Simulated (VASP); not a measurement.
Set up this calculation in VASP 6.6.1, as the native input.

* Task: single point
* Functional: PBE
* Potentials or basis: VASP PAW PBE potentials, release 64 (Li_sv, Te, S)
* Cutoff: 520 eV
* k mesh: 3 × 3 × 3
* Occupations: fermi-dirac, width 0.01 eV
* Spin: no spin polarisation
* Dipole correction: no
* Further INCAR settings: LREAL = Auto; ALGO = Fast; EDIFF = 1e-06; NBANDS = 66

The structure of Li16TeS7 (a cell with a defect) lies in POSCAR:

```
Li16TeS7
1.0
    0.0000000000      5.6890000000      5.6890000000
    5.6890000000      0.0000000000      5.6890000000
    5.6890000000      5.6890000000      0.0000000000
Li Te S
16 1 7
Direct
    0.1320120469      0.1320120469      0.1320120469
    0.1320120469      0.1320120469      0.6039638594
    0.1320120469      0.6039638594      0.1320120469
    0.1280100879      0.6239966374      0.6239966374
    0.6039638594      0.1320120469      0.1320120469
    0.6239966374      0.1280100879      0.6239966374
    0.6239966374      0.6239966374      0.1280100879
    0.6239966374      0.6239966374      0.6239966374
    0.3760033626      0.3760033626      0.3760033626
    0.3760033626      0.3760033626      0.8719899121
    0.3760033626      0.8719899121      0.3760033626
    0.3960361406      0.8679879531      0.8679879531
    0.8719899121      0.3760033626      0.3760033626
    0.8679879531      0.3960361406      0.8679879531
    0.8679879531      0.8679879531      0.3960361406
    0.8679879531      0.8679879531      0.8679879531
    0.0000000000      0.0000000000      0.0000000000
    0.0000000000      0.0000000000      0.5000000000
    0.0000000000      0.5000000000      0.0000000000
    0.0000000000      0.5000000000      0.5000000000
    0.5000000000      0.0000000000      0.0000000000
    0.5000000000      0.0000000000      0.5000000000
    0.5000000000      0.5000000000      0.0000000000
    0.5000000000      0.5000000000      0.5000000000
```

One way to write it, as run:

INCAR

```
ALGO     = Fast           # electronic algorithm
EDIFF    = 1E-6           # SCF threshold, eV
ENCUT    = 520            # plane-wave cutoff, eV
GGA      = PE             # functional
ISIF     = 2              # what is computed and relaxed
ISMEAR   = -1             # smearing method
LASPH    = T              # aspherical terms in the spheres
LCHARG   = T              # write CHGCAR
LELF     = T              # ELF
LREAL    = Auto         
LVHAR    = T            
LWAVE    = F              # write WAVECAR
NBANDS   = 66             # bands
NELM     = 60             # most SCF steps
PREC     = Accurate       # precision mode
SIGMA    = 0.01           # smearing width, eV
```

KPOINTS

```
k-points
0
Gamma
  3 3 3
```

Potentials or basis: VASP PAW PBE potentials, release 64 (Li_sv, Te, S).

Command:

```console
$ cat potpaw_PBE.64/Li_sv/POTCAR potpaw_PBE.64/Te/POTCAR potpaw_PBE.64/S/POTCAR > POTCAR
$ mpirun -np 1 vasp_std > vasp.out
```

Results of the run:

```yaml
Largest_force: 0.037 eV/Å
Band_gap_on_the_k_mesh: 2.62 eV, direct
```

Caveat: spin-orbit coupling is left out, which moves the levels of the heavy elements.

It took 4 min on 1 thread of Intel(R) Xeon(R) Platinum 8488C (Sapphire Rapids) (shared host), peak memory 0.5 GiB.
